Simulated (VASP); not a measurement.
**LuTl3 under changes of volume**

One of the cells (25.441 Å³/atom); the others are scaled copies at fixed shape and fractional positions:

```
CELL_PARAMETERS angstrom
4.66872 0.00000 0.00000
0.00000 4.66872 0.00000
0.00000 0.00000 4.66872
ATOMIC_POSITIONS crystal
Tl 0.50000 0.50000 0.00000
Tl 0.50000 0.00000 0.50000
Tl 0.00000 0.50000 0.50000
Lu 0.00000 0.00000 0.00000
```

```yaml
Program: VASP 6.6.1
Functional: PBE
Potentials_or_basis: VASP PAW PBE potentials, release 64 (Tl_d, Lu)
Cutoff: 520 eV
k_mesh: 6 × 6 × 6
Occupations: fermi-dirac, width 0.05 eV
Spin: no spin polarisation
```

```tsv
volume (Å³/atom)	energy over the lowest point (meV/atom)	pressure (GPa)
23.446	85.63	9.0
23.944	60.12	7.2
24.443	39.89	5.6
25.441	12.69	3.0
25.940	?	?
26.439	0.00	0.9
```

Task: What does the run at 25.940 Å³/atom give?

Result: Energy over the lowest point 4.72 meV/atom; pressure 1.9 GPa.

Worked out: A Birch-Murnaghan fit of order 3 (a polynomial in V^(-2/3)) to the other rows has its minimum at 27.08 Å³/atom, just outside them, with B0 = V·E''(V) = 41 GPa and B' = 6.0. It gives 4.76 meV/atom at 25.940 Å³/atom, against the run's 4.72, and -dE/dV = 2.0 GPa, against 1.9.

Energies are extrapolated to zero smearing.

Timing: 6 timed runs behind this (PBE equation of state; inputs of 4 atoms) took 29 to 42 s of wall time each (median 34 s), on one MPI rank of Intel Xeon 6975P-C (Granite Rapids). Launch command: `mpirun -np 1 vasp_std > vasp.out`. The hosts were shared, so the times are rough.
